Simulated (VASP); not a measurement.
# Lattice of CaCo2As2 across functionals and dispersion corrections, part 2 of 7

Which functional gives the lattice of CaCo2As2 as experiment finds it, and is a dearer one worth its cost? The start is a computed cell from the Materials Project.

VASP 6.6.1, plane waves and PAW; the level of theory is named at each step.

So far. Step 2 (Magnetic order: ferromagnetic): The run ends ferromagnetic with a largest moment of 0.58 μB, and the mesh shows no gap.

## Step 3: Magnetic order: antiferromagnetic within the cell

This step: LDA, spin-polarised from an antiferromagnetic start; plane waves and PAW (Ca_sv, Co, As) (VASP 6.6.1).

Next, a pattern with opposite moments.

Contents of INCAR:

```
SYSTEM = CaCo2As2
PREC = Accurate
ENCUT = 400
EDIFF = 1E-06
NELM = 100
ISMEAR = -1
SIGMA = 0.05
LREAL = .FALSE.
ALGO = Normal
GGA = CA
NBANDS = 27
ISPIN = 2
MAGMOM = 0 2 -2 0 0
LASPH = .TRUE.
LMAXMIX = 4
LORBIT = 11
LWAVE = .FALSE.
LCHARG = .FALSE.
KPAR = 8
ISIF = 2
```

Contents of POSCAR:

```
CaCo2As2
1.0
   -2.0043614094      2.0043614094      5.0470084001
    2.0043614094     -2.0043614094      5.0470084001
    2.0043614094      2.0043614094     -5.0470084001
Ca Co As
1 2 2
Direct
    0.0000000000      0.0000000000      0.0000000000
    0.7500000000      0.2500000000      0.5000000000
    0.2500000000      0.7500000000      0.5000000000
    0.3634838400      0.3634838400      0.0000000000
    0.6365161600      0.6365161600      0.0000000000
```

Contents of KPOINTS:

```
Automatic mesh
0
Gamma
8 8 8
0 0 0
```

The projector-augmented-wave data sets are Ca_sv, Co and As (PBE family, release 64).

Command:

```bash
$ mpirun -np 8 vasp_std
```

Output:

```text
[banner, memory and clock lines left out]
running    8 mpi-ranks, on    1 nodes
 distrk:  each k-point on    1 cores,    8 groups
 distr:  one band on    1 cores,    1 groups

 POSCAR found type information on POSCAR CaCoAs
 POSCAR found :  3 types and       5 ions
 [... a notice as in an earlier step ...]

 [... a notice as in an earlier step ...]

 LDA part: xc-table for (Slater(with rela. corr.)+CA(PZ))
 , standard interpolation
 POSCAR, INCAR and KPOINTS ok, starting setup
 FFT: planning ... GRIDC
 FFT: planning ... GRID_SOFT
 FFT: planning ... GRID
 WAVECAR not read
 entering main loop
       N       E                     dE             d eps       ncg     rms          rms(c)
DAV:   1     0.251641527850E+03    0.25164E+03   -0.14514E+04  6372   0.122E+03
DAV:   2    -0.183306911080E+02   -0.26997E+03   -0.26124E+03  6411   0.320E+02
DAV:   3    -0.345074883691E+02   -0.16177E+02   -0.15695E+02  7756   0.887E+01
DAV:   4    -0.353920338284E+02   -0.88455E+00   -0.87548E+00 11430   0.178E+01
DAV:   5    -0.354114503265E+02   -0.19416E-01   -0.19380E-01  8662   0.219E+00    0.194E+01
DAV:   6    -0.470409639939E+02   -0.11630E+02   -0.11735E+02  8616   0.122E+02    0.332E+01
DAV:   7    -0.326648619873E+02    0.14376E+02   -0.36344E+01  7955   0.909E+01    0.545E+00
DAV:   8    -0.328874839078E+02   -0.22262E+00   -0.68817E+00 10092   0.172E+01    0.331E+00
DAV:   9    -0.328258906542E+02    0.61593E-01   -0.66096E-01 10494   0.872E+00    0.889E-01
DAV:  10    -0.328273065432E+02   -0.14159E-02   -0.34568E-02  8092   0.138E+00    0.405E-01
DAV:  11    -0.328268862778E+02    0.42027E-03   -0.34160E-03 11449   0.490E-01    0.170E-01
DAV:  12    -0.328268782543E+02    0.80235E-05   -0.17243E-03  9663   0.507E-01    0.785E-02
DAV:  13    -0.328268883428E+02   -0.10088E-04   -0.19885E-04  9503   0.113E-01    0.302E-02
DAV:  14    -0.328268837235E+02    0.46193E-05   -0.12234E-05  9516   0.339E-02    0.167E-02
DAV:  15    -0.328268832579E+02    0.46566E-06   -0.36459E-06  6519   0.222E-02
   1 F= -.32826883E+02 E0= -.32801347E+02  d E =-.510729E-01  mag=    -0.0000
```

The job ended after 77 s (8 MPI ranks of Intel Xeon Platinum 8375C at 2.90GHz (Ice Lake), shared host; peak memory 2.6 GiB; 10 min of CPU time).

OUTCAR, selected parts (step 3):

```text
The static configuration has the point symmetry D_4h.

 Found     59 irreducible k-points:

   k-points           NKPTS =     59   k-points in BZ     NKDIM =     59   number of bands    NBANDS=     27

   NELECT =      38.0000    total number of electrons

 E-fermi :   6.9688

 spin component 1
 k-point     1 :       0.0000    0.0000    0.0000
  band No.  band energies     occupation
    ...
     15       5.8015      1.00000
     16       6.0242      1.00000
     17       6.1326      1.00000
     18       6.1326      1.00000
     19       6.6583      0.99800
     20       7.5739      0.00001
     21       8.4846      0.00000
     22       8.4846      0.00000
     23       9.6114      0.00000
     24      10.6264      0.00000
    ...

 k-point     2 :       0.1250    0.0000   -0.0000
  band No.  band energies     occupation
    ...
     15       5.8106      1.00000
     16       5.9408      1.00000
     17       6.0127      1.00000
     18       6.0592      1.00000
     19       6.8172      0.95401
     20       7.2488      0.00369
     21       8.3016      0.00000
     22       8.6895      0.00000
     23      10.1664      0.00000
     24      10.5460      0.00000
    ...

 k-point     3 :       0.2500    0.0000   -0.0000
  band No.  band energies     occupation
    ...
     14       5.5284      1.00000
     15       5.7090      1.00000
     16       5.7657      1.00000
     17       5.7770      1.00000
     18       6.0102      1.00000
     19       7.0151      0.28370
     20       7.1253      0.04190
     21       8.0714      0.00000
     22       9.1962      0.00000
     23       9.9709      0.00000
    ...

 k-point     4 :       0.3750    0.0000   -0.0000
  band No.  band energies     occupation
    ...
     14       5.3554      1.00000
     15       5.4225      1.00000
     16       5.4547      1.00000
     17       5.6963      1.00000
     18       6.0198      1.00000
     19       7.2600      0.00295
     20       7.2647      0.00268
     21       8.2610      0.00000
     22       9.1583      0.00000
     23       9.9237      0.00000
    ...

  Total       -3.6345417     -3.6345417     -2.2886146      0.0000000      0.0000000      0.0000000
  in kB      -71.7982980    -71.7982980    -45.2102766      0.0000000      0.0000000      0.0000000
  external PRESSURE =     -62.9356242 kB  Pullay stress =       0.0000000 kB

 POSITION                                       TOTAL-FORCE (eV/Angst)
 -----------------------------------------------------------------------------------
      0.00000      0.00000      0.00000         0.000000      0.000000      0.000000
     -0.00000      2.00436      2.52350         0.000000      0.000000     -0.000000
      2.00436     -0.00000      2.52350         0.000000      0.000000      0.000000
      0.00000      0.00000      3.66901        -0.000000     -0.000000     -0.115216
      0.00000      0.00000      6.42500        -0.000000     -0.000000      0.115216
 -----------------------------------------------------------------------------------
    total drift:                                0.000000     -0.000000     -0.000000

  FREE ENERGIE OF THE ION-ELECTRON SYSTEM (eV)
  ---------------------------------------------------
  free  energy   TOTEN  =       -32.8268832579 eV

  energy  without entropy=      -32.7758103819  energy(sigma->0) =      -32.80134682

 total charge
# of ion       s       p       d       tot
------------------------------------------
    1        2.031   5.841   0.294   8.166
    2        0.412   0.485   7.529   8.426
    3        0.412   0.485   7.529   8.426
    4        1.215   1.551   0.098   2.864
    5        1.215   1.551   0.098   2.864
--------------------------------------------------
tot          5.286   9.911  15.549  30.746

 magnetization (x)
# of ion       s       p       d       tot
------------------------------------------
    1        0.000   0.000   0.000   0.000
    2        0.000   0.000   0.001   0.001
    3       -0.000  -0.000  -0.001  -0.001
    4        0.000   0.000   0.000   0.000
    5        0.000   0.000   0.000   0.000
--------------------------------------------------
tot          0.000   0.000   0.000   0.000

[... 7 parts as in an earlier step ...]

[... 4 further parts left out ...]
```

At this level the cell is under a tension of 6.3 GPa, so at these settings it is away from equilibrium.

This step gave:

```
SCF cycles              : 15
bands                   : 27
free energy (TOTEN)     : -32.83 eV
energy at zero smearing : -32.80 eV
Fermi energy            : 6.969 eV
pressure                : -6.294 GPa
```

Spin moment in the PAW sphere by atom:

```
atom  spin moment in the PAW sphere (μB)
 Ca1                              0.0000
 Co2                              0.0010
 Co3                             -0.0010
 As4                              0.0000
 As5                              0.0000
```

Force by atom:

```
atom  x (eV/Å)  y (eV/Å)  z (eV/Å)   size
 Ca1     0.000     0.000     0.000  0.000
 Co2     0.000     0.000     0.000  0.000
 Co3     0.000     0.000     0.000  0.000
 As4     0.000     0.000    -0.115  0.115
 As5     0.000     0.000     0.115  0.115
```

The energy lies +9.8 meV an atom from the first pattern. The moments fall under 0.1 μB, and the mesh shows no gap.

## Step 4: Magnetic order: antiferromagnetic, q = (0, 0, 1/2)

System of this step: CaCo2As2. Symmetry: I4/mmm, No. 139, tetragonal system. The conventional cell has a = 4.009 Å, b = 4.009 Å, c = 10.094 Å, α = 90.00°, β = 90.00°, γ = 90.00°. Nearest to Ca lie 10 As at 3.15 to 3.67 Å and 8 Co at 3.22 Å. Nearest to Co lie 4 As at 2.31 Å and 4 Co at 2.83 Å and 4 Ca at 3.22 Å. As has 4 Co at 2.31 Å and 5 As at 2.76 to 3.64 Å and 5 Ca at 3.15 to 3.67 Å nearest. Farther neighbours are not listed.

Next, a pattern with opposite moments, which needs a doubled cell; q is given in the reciprocal vectors of the primitive cell.

Edit INCAR of step 3 so:

```diff
@@ -10,5 +10,5 @@
 GGA = CA
-NBANDS = 27
+NBANDS = 53
 ISPIN = 2
-MAGMOM = 0 2 -2 0 0
+MAGMOM = 0 0 2 -2 2 -2 0 0 0 0
 LASPH = .TRUE.
```

Contents of POSCAR:

```
CaCo2As2
1.0
   -2.0043614094      2.0043614094      5.0470084001
    2.0043614094     -2.0043614094      5.0470084001
    4.0087228188      4.0087228188    -10.0940168002
Ca Co As
2 4 4
Direct
    0.0000000000      0.0000000000      0.0000000000
    0.0000000000      0.0000000000      0.5000000000
    0.7500000000      0.2500000000      0.2500000000
    0.7500000000      0.2500000000      0.7500000000
    0.2500000000      0.7500000000      0.2500000000
    0.2500000000      0.7500000000      0.7500000000
    0.3634838400      0.3634838400      0.0000000000
    0.3634838400      0.3634838400      0.5000000000
    0.6365161600      0.6365161600      0.0000000000
    0.6365161600      0.6365161600      0.5000000000
```

Contents of KPOINTS:

```
Automatic mesh
0
Gamma
6 6 6
0 0 0
```

Command:

```bash
$ mpirun -np 8 vasp_std
```

Output:

```text
[banner, memory and clock lines left out]
running    8 mpi-ranks, on    1 nodes
 distrk:  each k-point on    1 cores,    8 groups
 distr:  one band on    1 cores,    1 groups

 POSCAR found type information on POSCAR CaCoAs
 POSCAR found :  3 types and      10 ions
 [... a notice as in an earlier step ...]

 [... a notice as in an earlier step ...]

 LDA part: xc-table for (Slater(with rela. corr.)+CA(PZ))
 , standard interpolation
 POSCAR, INCAR and KPOINTS ok, starting setup
 FFT: planning ... GRIDC
 FFT: planning ... GRID_SOFT
 FFT: planning ... GRID
 WAVECAR not read
 entering main loop
       N       E                     dE             d eps       ncg     rms          rms(c)
DAV:   1     0.592035187639E+03    0.59204E+03   -0.27654E+04 11024   0.125E+03
DAV:   2    -0.150092471353E+02   -0.60704E+03   -0.58299E+03 11089   0.353E+02
DAV:   3    -0.672526287210E+02   -0.52243E+02   -0.49489E+02 14270   0.115E+02
DAV:   4    -0.707584143187E+02   -0.35058E+01   -0.34542E+01 18720   0.247E+01
DAV:   5    -0.709255734738E+02   -0.16716E+00   -0.16679E+00 18062   0.443E+00    0.265E+01
DAV:   6    -0.902884395773E+02   -0.19363E+02   -0.17689E+02 15021   0.119E+02    0.448E+01
DAV:   7    -0.650432464861E+02    0.25245E+02   -0.66970E+01 13645   0.901E+01    0.688E+00
DAV:   8    -0.658406135382E+02   -0.79737E+00   -0.15032E+01 16152   0.166E+01    0.494E+00
DAV:   9    -0.656554195036E+02    0.18519E+00   -0.12248E+00 18496   0.843E+00    0.116E+00
DAV:  10    -0.656563456214E+02   -0.92612E-03   -0.86862E-02 15456   0.146E+00    0.654E-01
DAV:  11    -0.656552440370E+02    0.11016E-02   -0.81970E-03 18584   0.508E-01    0.255E-01
DAV:  12    -0.656551177613E+02    0.12628E-03   -0.19317E-03 17176   0.407E-01    0.142E-01
DAV:  13    -0.656551407292E+02   -0.22968E-04   -0.51576E-04 18024   0.153E-01    0.541E-02
DAV:  14    -0.656551411762E+02   -0.44698E-06   -0.90640E-05 16136   0.662E-02    0.334E-02
DAV:  15    -0.656551452168E+02   -0.40405E-05   -0.26256E-05 17856   0.424E-02    0.128E-02
DAV:  16    -0.656551467624E+02   -0.15456E-05   -0.81005E-06 13968   0.207E-02    0.108E-02
DAV:  17    -0.656551476592E+02   -0.89678E-06   -0.33022E-06  7968   0.161E-02
   1 F= -.65655148E+02 E0= -.65608635E+02  d E =-.930246E-01  mag=     0.0000
```

Wall time 5.2 min (8 MPI ranks); peak memory 5 GiB; 41 min of CPU time.

Parts of OUTCAR (step 4):

```text
  LATTYP: Found a base centered orthorhombic cell.
 ALAT       =     5.6691901781
 B/A-ratio  =     1.7805041784
 C/A-ratio  =     1.0000000000

 Subroutine GETGRP returns: Found  8 space group operations
 (whereof  8 operations were pure point group operations)

The static configuration has the point symmetry D_2h.

 Found     52 irreducible k-points:

   k-points           NKPTS =     52   k-points in BZ     NKDIM =     52   number of bands    NBANDS=     53

   dimension x,y,z NGX =    40 NGY =   40 NGZ =   80
   dimension x,y,z NGXF=    80 NGYF=   80 NGZF=  160

   ENCUT  =  400.0 eV  29.40 Ry    5.42 a.u.   9.44  9.44 18.88*2*pi/ulx,y,z

   NELECT =      76.0000    total number of electrons

 E-fermi :   6.9808

 spin component 1
 k-point     1 :       0.0000    0.0000    0.0000
  band No.  band energies     occupation
    ...
     35       6.0338      1.00000
     36       6.1320      1.00000
     37       6.1590      1.00000
     38       6.5397      0.99985
     39       6.8391      0.94442
     40       7.0093      0.36106
     41       7.3689      0.00043
     42       7.5762      0.00001
     43       8.4773      0.00000
     44       8.4881      0.00000
    ...

 k-point     2 :       0.1667    0.0000   -0.0000
  band No.  band energies     occupation
    ...
     35       6.0232      1.00000
     36       6.0760      1.00000
     37       6.2118      1.00000
     38       6.7743      0.98416
     39       6.9420      0.68452
     40       7.0835      0.11371
     41       7.1306      0.04755
     42       7.9038      0.00000
     43       8.2038      0.00000
     44       8.8320      0.00000
    ...

 k-point     3 :       0.3333    0.0000   -0.0000
  band No.  band energies     occupation
    ...
     33       5.5621      1.00000
     34       5.7282      1.00000
     35       6.0154      1.00000
     36       6.0763      1.00000
     37       6.7650      0.98682
     38       7.1211      0.05696
     39       7.2067      0.01079
     40       7.4097      0.00019
     41       7.5702      0.00001
     42       8.1410      0.00000
    ...

 k-point     4 :       0.5000    0.0000   -0.0000
  band No.  band energies     occupation
    ...
     32       5.2713      1.00000
     33       5.6705      1.00000
     34       5.6705      1.00000
     35       6.0129      1.00000
     36       6.0129      1.00000
     37       7.2369      0.00592
     38       7.2369      0.00592
     39       7.9193      0.00000
     40       7.9193      0.00000
     41       8.1630      0.00000
    ...

  Total       -7.0928414     -7.0928414     -4.5306712      0.2663120     -0.0000000      0.0000000
  in kB      -70.0575189    -70.0575189    -44.7504134      2.6304208     -0.0000000      0.0000000
  external PRESSURE =     -61.6218171 kB  Pullay stress =       0.0000000 kB

  energy-cutoff  :      400.00
  volume of cell :      162.21
      direct lattice vectors                 reciprocal lattice vectors
    -2.004361409  2.004361409  5.047008400     0.000000000  0.249456010  0.099068589
     2.004361409 -2.004361409  5.047008400     0.249456010  0.000000000  0.099068589
     4.008722819  4.008722819-10.094016800     0.124728005  0.124728005  0.000000000

 POSITION                                       TOTAL-FORCE (eV/Angst)
 -----------------------------------------------------------------------------------
      0.00000      0.00000      0.00000         0.000000      0.000000      0.000000
      2.00436      2.00436     -5.04701         0.000000      0.000000      0.000000
     -0.00000      2.00436      2.52350         0.000000      0.000000      0.000000
      2.00436      4.00872     -2.52350         0.000000      0.000000      0.000000
      2.00436     -0.00000      2.52350         0.000000      0.000000      0.000000
      4.00872      2.00436     -2.52350         0.000000      0.000000      0.000000
      0.00000      0.00000      3.66901        -0.000000     -0.000000     -0.103237
      2.00436      2.00436     -1.37800        -0.000000     -0.000000     -0.103237
      0.00000      0.00000      6.42500        -0.000000     -0.000000      0.103237
      2.00436      2.00436      1.37800         0.000000      0.000000      0.103237
 -----------------------------------------------------------------------------------
    total drift:                                0.000000     -0.000000     -0.000000

  FREE ENERGIE OF THE ION-ELECTRON SYSTEM (eV)
  ---------------------------------------------------
  free  energy   TOTEN  =       -65.6551476592 eV

  energy  without entropy=      -65.5621230600  energy(sigma->0) =      -65.60863536

 total charge
# of ion       s       p       d       tot
------------------------------------------
    1        2.031   5.841   0.295   8.167
    2        2.031   5.841   0.295   8.167
    3        0.413   0.486   7.525   8.424
    4        0.413   0.486   7.525   8.424
    5        0.413   0.486   7.525   8.424
    6        0.413   0.486   7.525   8.424
    7        1.216   1.552   0.098   2.865
    8        1.216   1.552   0.098   2.865
    9        1.216   1.552   0.098   2.865
   10        1.216   1.552   0.098   2.865
--------------------------------------------------
tot         10.575  19.832  31.083  61.489

 magnetization (x)
# of ion       s       p       d       tot
------------------------------------------
    1        0.000   0.000   0.000   0.000
    2        0.000   0.000   0.000   0.000
    3        0.001   0.001   0.301   0.303
    4       -0.001  -0.001  -0.301  -0.303
    5        0.001   0.001   0.301   0.303
    6       -0.001  -0.001  -0.301  -0.303
    7        0.000   0.000   0.000   0.000
    8        0.000   0.000   0.000   0.000
    9        0.000   0.000   0.000   0.000
   10        0.000   0.000   0.000   0.000
--------------------------------------------------
tot          0.000   0.000  -0.000  -0.000

[... 6 further parts left out ...]
```

At this level the cell is under a tension of 6.2 GPa, so at these settings it is away from equilibrium.

This step gave:

* SCF cycles: 17
* electrons: 76
* bands: 53
* irreducible k-points: 52
* symmetry operations: 8
* free energy (TOTEN): -65.6551 eV
* energy at zero smearing: -65.6086 eV
* Fermi energy: 6.981 eV
* pressure: -6.162 GPa

Spin moment in the PAW sphere by atom:

```
atom  spin moment in the PAW sphere (μB)
 Ca1                               0.000
 Ca2                               0.000
 Co3                               0.303
 Co4                              -0.303
 Co5                               0.303
 Co6                              -0.303
 As7                               0.000
 As8                               0.000
 As9                               0.000
As10                               0.000
```

Force by atom:

```
atom  x (eV/Å)  y (eV/Å)  z (eV/Å)   size
 Ca1     0.000     0.000     0.000  0.000
 Ca2     0.000     0.000     0.000  0.000
 Co3     0.000     0.000     0.000  0.000
 Co4     0.000     0.000     0.000  0.000
 Co5     0.000     0.000     0.000  0.000
 Co6     0.000     0.000     0.000  0.000
 As7     0.000     0.000    -0.103  0.103
 As8     0.000     0.000    -0.103  0.103
 As9     0.000     0.000     0.103  0.103
As10     0.000     0.000     0.103  0.103
```

The energy lies +9.2 meV an atom from the first pattern. The run ends antiferromagnetic with a largest moment of 0.30 μB, and the mesh shows no gap.

(Continued in part 3 of 7.)

[Lines on the potential files, build, host, timing and source positions are cut from VASP's logs without a mark.]

[Logs are printed without paths, hosts, clocks, repeated set-up lines and the standing remarks that a program may print on its own settings, such as how far it seeks lower states.]

[Hosts, paths, dates, database ids (printed as entryN), source tags and the programs' standing remarks are cut or masked in the printed files.]

[A measured line is paired with the nearest computed mode of its activity, which favours agreement.]

[In band tables of VASP the shares of atoms and orbitals are scaled to a sum of 1 inside the atoms' spheres.]
